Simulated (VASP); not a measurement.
# Zn3P (R-3m) in VASP: single point with PBEsol

Aim: the single point of Zn3P with PBEsol.

Everything below comes from runs of VASP 6.6.1. Logs are shortened: lines on timing, memory, paths and dates and some standing lists are left out, and cuts for length are marked.

## Step 1: The cell of the first run

Symmetry: R-3m, No. 166, trigonal system. Conventional cell: a = 4.364 Å, b = 4.364 Å, c = 10.690 Å, α = 90.00°, β = 90.00°, γ = 120.00°. Zn (site symmetry 2/m) has 4 Zn at 2.18 Å and 2 P at 2.18 Å within 2.9 Å. P (site symmetry -3m) has 6 Zn at 2.18 Å within 2.9 Å.

## Step 2: Single point, PBEsol

Contents of INCAR:

```
SYSTEM = Zn3P
  PREC = Accurate
  ENCUT = 520
  EDIFF = 1E-6
  ISMEAR = 0
  SIGMA = 0.15
  LREAL = .FALSE.
  LASPH = .TRUE.
  NELM = 100
  ALGO = Normal
  ISIF = 2
  LWAVE = .FALSE.
  LCHARG = .FALSE.
  GGA = PS
  NBANDS = 28
```

Contents of KPOINTS:

```
Automatic mesh
0
G
  14 14 14
  0 0 0
```

Contents of POSCAR:

```
Zn3P
1.0
    4.1144291426      1.0286072857      1.0286072857
    1.0286072857      4.1144291426      1.0286072857
    1.0286072857      1.0286072857      4.1144291426
Zn P
3 1
Direct
    0.0000000000      0.5000000000      0.5000000000
    0.5000000000      0.0000000000      0.5000000000
    0.5000000000      0.5000000000      0.0000000000
    0.0000000000      0.0000000000      0.0000000000
```

Potentials or basis: VASP PAW PBE potentials, release 64 (Zn, P).

Started as:

```bash
cat potpaw_PBE.64/Zn/POTCAR potpaw_PBE.64/P/POTCAR > POTCAR
mpirun -np 1 vasp_std > vasp.out
```

OUTCAR:

```text
SYSTEM = Zn3P
   PREC = Accurate
   ENCUT = 520
   EDIFF = 1E-6
   ISMEAR = 0
   LREAL = .FALSE.
   LASPH = .TRUE.
   NELM = 100
   ISIF = 2
   GGA = PS

 ion  position               nearest neighbor table
   1  0.000  0.500  0.500-   3 2.18   4 2.18   2 2.18   4 2.18   2 2.18   3 2.18
   2  0.500  0.000  0.500-   3 2.18   4 2.18   1 2.18   3 2.18   1 2.18   4 2.18
   3  0.500  0.500  0.000-   1 2.18   2 2.18   2 2.18   4 2.18   1 2.18   4 2.18
   4  0.000  0.000  0.000-   1 2.18   2 2.18   1 2.18   3 2.18   2 2.18   3 2.18

  LATTYP: Found a face centered cubic cell.
 ALAT       =     6.1716437139

  Lattice vectors:

 A1 = (   4.1144291426,   1.0286072857,   1.0286072857)
 A2 = (   1.0286072857,   4.1144291426,   1.0286072857)
 A3 = (   1.0286072857,   1.0286072857,   4.1144291426)

Analysis of symmetry for initial positions (statically):
=====================================================================
 Subroutine PRICEL returns:
 Original cell was already a primitive cell.

 Routine SETGRP: Setting up the symmetry group for a
 face centered cubic supercell.

 Subroutine GETGRP returns: Found 12 space group operations
 (whereof 12 operations were pure point group operations)
 out of a pool of 48 trial point group operations.

The static configuration has the point symmetry D_3d.

Analysis of symmetry for dynamics (positions and initial velocities):
=====================================================================
 Subroutine PRICEL returns:
 Original cell was already a primitive cell.

 Routine SETGRP: Setting up the symmetry group for a
 face centered cubic supercell.

 Subroutine GETGRP returns: Found 12 space group operations
 (whereof 12 operations were pure point group operations)
 out of a pool of 48 trial point group operations.

The dynamic configuration has the point symmetry D_3d.

 Subroutine INISYM returns: Found 12 space group operations
 (whereof 12 operations are pure point group operations),
 and found     1 'primitive' translations

----------------------------------------------------------------------------------------

                                     Primitive cell

  volume of cell :      58.7682

  direct lattice vectors                    reciprocal lattice vectors
     4.114429143  1.028607286  1.028607286     0.270052314 -0.054010463 -0.054010463
     1.028607286  4.114429143  1.028607286    -0.054010463  0.270052314 -0.054010463
     1.028607286  1.028607286  4.114429143    -0.054010463 -0.054010463  0.270052314

  length of vectors
     4.364011121  4.364011121  4.364011121     0.280646597  0.280646597  0.280646597

  position of ions in fractional coordinates (direct lattice)
     0.000000000  0.500000000  0.500000000
     0.500000000  0.000000000  0.500000000
     0.500000000  0.500000000  0.000000000
     0.000000000  0.000000000  0.000000000

  ion indices of the primitive-cell ions
   primitive index   ion index
                 1           1
                 2           2
                 3           3
                 4           4

----------------------------------------------------------------------------------------

 KPOINTS: Automatic mesh

Automatic generation of k-mesh.
 Grid dimensions read from file:
 generate k-points for:   14   14   14

 Generating k-lattice:

  Cartesian coordinates                     Fractional coordinates (reciprocal lattice)
     0.019289451 -0.003857890 -0.003857890     0.071428571  0.000000000  0.000000000
    -0.003857890  0.019289451 -0.003857890     0.000000000  0.071428571  0.000000000
    -0.003857890 -0.003857890  0.019289451     0.000000000  0.000000000  0.071428571

  Length of vectors
     0.020046186  0.020046186  0.020046186

  Shift w.r.t. Gamma in fractional coordinates (k-lattice)
     0.000000000  0.000000000  0.000000000

 Subroutine IBZKPT returns following result:
 ===========================================

 Found    288 irreducible k-points:

 Following reciprocal coordinates:
            Coordinates               Weight
  0.000000  0.000000  0.000000      1.000000
  0.071429 -0.000000 -0.000000      6.000000
  0.071429  0.071429  0.071429      2.000000
  0.142857 -0.000000 -0.000000      6.000000
  0.142857  0.142857  0.142857      2.000000
  0.214286 -0.000000 -0.000000      6.000000
[... 16 lines left out ...]
  0.285714  0.071429  0.000000     12.000000
  0.071429  0.071429 -0.214286      6.000000
 [... further k-points ...]
   k-points           NKPTS =    288   k-points in BZ     NKDIM =    288   number of bands    NBANDS=     28
   number of dos      NEDOS =    301   number of ions     NIONS =      4
   total plane-waves  NPLWV =  32768
   dimension x,y,z NGX =    32 NGY =   32 NGZ =   32
   dimension x,y,z NGXF=    64 NGYF=   64 NGZF=   64
   ions per type =               3   1
   NGX,Y,Z   is equivalent  to a cutoff of  12.19, 12.19, 12.19 a.u.
   NGXF,Y,Z  is equivalent  to a cutoff of  24.38, 24.38, 24.38 a.u.
 SYSTEM =  Zn3P
   PREC   = accura    normal or accurate (medium, high low for compatibility)
   ISTART =      0    job   : 0-new  1-cont  2-samecut
   ICHARG =      2    charge: 1-file 2-atom 10-const
   ISPIN  =      1    spin polarized calculation?
   LNONCOLLINEAR =      F non collinear calculations
   LSORBIT =      F    spin-orbit coupling
   LASPH  =      T    aspherical Exc in radial PAW
   ENCUT  =  520.0 eV  38.22 Ry    6.18 a.u.   8.11  8.11  8.11*2*pi/ulx,y,z
   NELM   =    100;   NELMIN=  2; NELMDL= -5     # of ELM steps
   EDIFF  = 0.1E-05   stopping-criterion for ELM
   LREAL  =      F    real-space projection
   EDIFFG = 0.1E-04   stopping-criterion for IOM
   NSW    =      0    number of steps for IOM
   IBRION =     -1    ionic relax: 0-MD 1-quasi-New 2-CG
   NFREE  =      0    steps in history (QN), initial steepest desc. (CG)
   ISIF   =      2    stress and relaxation
   ISYM   =      2    0-nonsym 1-usesym 2-fastsym
   POTIM  = 0.5000    time-step for ionic-motion
   TEBEG  =    0.0;   TEEND  =   0.0 temperature during run
   PSTRESS=    0.0 pullay stress
   NELECT =      41.0000    total number of electrons
   NUPDOWN=      -1.0000    fix difference up-down
   EMIN   =  10.00;   EMAX   =-10.00  energy-range for DOS
   EFERMI =   0.00;   METHOD = LEGACY
   ISMEAR =     0;   SIGMA  =   0.15  broadening in eV -4-tet -1-fermi 0-gaus
   EFERMI_NEDOS =   21; number of points for ismear=-14 and -15
   IALGO  =     38    algorithm
   IMIX   =      4    mixing-type and parameters
     AMIX     =   0.40;   BMIX     =  1.00
     AMIX_MAG =   1.60;   BMIX_MAG =  1.00
  volume/ion in A,a.u.               =      14.69        99.15
  Fermi-wavevector in a.u.,A,eV,Ry     =   1.451962  2.743810 28.683718  2.108194
  Thomas-Fermi vector in A             =   2.569399
   LORBIT       =      0    0 simple, 1 ext, 2 COOP (PROOUT), +10 PAW based schemes
   GGA     = PS    functional components
   LHFCALC =     F    Hartree Fock is set to
   AEXX    =    0.0000 exact exchange contribution
   IVDW    =     0    specifies the selected vdW correction
   LEPSILON=     F    determine dielectric tensor
   LRPA    =     F    only Hartree local field effects (RPA)
 non-spin polarized calculation
 Gauss-broadening in eV      SIGMA  =   0.15
  energy-cutoff  :      520.00
  volume of cell :       58.77
 maximum number of plane-waves:      1600
   NGX = 17   NGY = 17   NGZ = 17

 number of electron      41.0000008 magnetization

 Free energy of the ion-electron system (eV)
  ---------------------------------------------------
  ext. energy  EPLUGINS =         0.00000000
  ---------------------------------------------------
  free energy    TOTEN  =        -6.05450486 eV

  energy without entropy =       -6.04287017  energy(sigma->0) =       -6.04868751

 E-fermi :   5.1740     XC(G=0): -11.3258

 val. band max:        5.1670057711   @ k =  -0.3571   0.2143   0.0000
 cond. band min:       5.1826169606   @ k =   0.2143   0.2143  -0.2143
 fundamental gap:      0.0156111895
 Fermi energy:         5.1739561984

 k-point     1 :       0.0000    0.0000    0.0000
  band No.  band energies     occupation
      1     -10.2883      2.00000
      2      -6.5979      2.00000
      3      -5.7504      2.00000
      4      -5.7504      2.00000
      5      -5.0854      2.00000
      6      -4.5545      2.00000
[... 20 lines left out ...]
     27      10.7925      0.00000
     28      11.6448      0.00000

 k-point     2 :       0.0714   -0.0000   -0.0000
  band No.  band energies     occupation
      1     -10.2381      2.00000
      2      -6.5681      2.00000
      3      -5.7502      2.00000
      4      -5.7295      2.00000
      5      -5.0708      2.00000
      6      -4.5594      2.00000
[... 20 lines left out ...]
     27      10.4074      0.00000
     28      12.0842      0.00000

 k-point     3 :       0.0714    0.0714    0.0714
  band No.  band energies     occupation
      1     -10.2713      2.00000
      2      -6.5976      2.00000
      3      -5.7504      2.00000
      4      -5.7504      2.00000
      5      -5.0823      2.00000
      6      -4.5519      2.00000
[... 20 lines left out ...]
     27      10.5562      0.00000
     28      12.1050      0.00000

 k-point     4 :       0.1429   -0.0000   -0.0000
  band No.  band energies     occupation
      1     -10.0896      2.00000
      2      -6.4820      2.00000
      3      -5.7522      2.00000
      4      -5.6677      2.00000
      5      -5.0283      2.00000
      6      -4.5722      2.00000
[... 20 lines left out ...]
     27       9.9144      0.00000
     28      12.9294      0.00000

 k-point     5 :       0.1429    0.1429    0.1429
  band No.  band energies     occupation
      1     -10.2232      2.00000
      2      -6.5966      2.00000
      3      -5.7504      2.00000
      4      -5.7504      2.00000
      5      -5.0737      2.00000
      6      -4.5449      2.00000
[... 20 lines left out ...]
     27      10.9166      0.00000
     28      12.9691      0.00000

 k-point     6 :       0.2143   -0.0000   -0.0000
  band No.  band energies     occupation
      1      -9.8506      2.00000
      2      -6.3537      2.00000
      3      -5.7639      2.00000
      4      -5.5684      2.00000
      5      -4.9635      2.00000
      6      -4.5861      2.00000
[... 463 lines left out ...]
      5      -4.9642      2.00000
      6      -4.5930      2.00000
[... 20 lines left out ...]
     27      10.1592      0.00000
     28      13.6968      0.00000

 k-point    22 :       0.2143    0.1429    0.2143
  band No.  band energies     occupation
      1     -10.1300      2.00000
      2      -6.5657      2.00000
      3      -5.7482      2.00000
      4      -5.7314      2.00000
      5      -5.0514      2.00000
      6      -4.5477      2.00000
[... 20 lines left out ...]
     27      11.9790      0.00000
     28      12.9379      0.00000

 k-point    23 :       0.2857    0.0714    0.0000
  band No.  band energies     occupation
      1      -9.6479      2.00000
      2      -6.2636      2.00000
      3      -5.7648      2.00000
      4      -5.5194      2.00000
      5      -4.9130      2.00000
      6      -4.5922      2.00000
[... 20 lines left out ...]
     27      11.1842      0.00000
     28      14.2667      0.00000

 k-point    24 :       0.0714    0.0714   -0.2143
  band No.  band energies     occupation
      1      -9.5607      2.00000
      2      -6.2275      2.00000
      3      -5.7792      2.00000
      4      -5.4413      2.00000
      5      -4.8882      2.00000
      6      -4.6076      2.00000
[... 20 lines left out ...]
     27      11.6433      0.00000
     28      14.3258      0.00000

 [... further k-points ...]

------------------------ aborting loop because EDIFF is reached ----------------------------------------

  FORCE on cell =-STRESS in cart. coord.  units (eV):
  Direction    XX          YY          ZZ          XY          YZ          ZX
  --------------------------------------------------------------------------------------
  -------------------------------------------------------------------------------------
  Total       18.4187679     18.4187679     18.4187679     -9.5034225     -9.5034225     -9.5034225
  in kB      502.1443824    502.1443824    502.1443824   -259.0884626   -259.0884626   -259.0884626
  external PRESSURE =     502.1443824 kB  Pullay stress =       0.0000000 kB

 VOLUME and BASIS-vectors are now :
 -----------------------------------------------------------------------------
  energy-cutoff  :      520.00
  volume of cell :       58.77
      direct lattice vectors                 reciprocal lattice vectors
     4.114429143  1.028607286  1.028607286     0.270052314 -0.054010463 -0.054010463
     1.028607286  4.114429143  1.028607286    -0.054010463  0.270052314 -0.054010463
     1.028607286  1.028607286  4.114429143    -0.054010463 -0.054010463  0.270052314

 POSITION                                       TOTAL-FORCE (eV/Angst)
 -----------------------------------------------------------------------------------
      1.02861      2.57152      2.57152        -0.000000     -0.000000     -0.000000
      2.57152      1.02861      2.57152         0.000000     -0.000000      0.000000
      2.57152      2.57152      1.02861        -0.000000      0.000000      0.000000
      0.00000      0.00000      0.00000         0.000000     -0.000000      0.000000
 -----------------------------------------------------------------------------------
    total drift:                               -0.000000     -0.000000     -0.000000

  FREE ENERGIE OF THE ION-ELECTRON SYSTEM (eV)
  ---------------------------------------------------
  free  energy   TOTEN  =        -6.0545048559 eV

  energy  without entropy=       -6.0428701710  energy(sigma->0) =       -6.04868751
```

Wall time 3.3 min (1 thread of Intel Xeon Platinum 8488C (Sapphire Rapids), shared host); peak memory 0.46 GiB.

Results:

```yaml
Free_energy: -6.0545 eV
Pressure: 50.2 GPa
Band_gap_on_the_k_mesh: zero (an odd number of electrons rules out a gap without spin polarisation)
```

Caveat: the cell stands under pressure; the PAW data sets were made with another functional, which shifts forces and pressure a little.
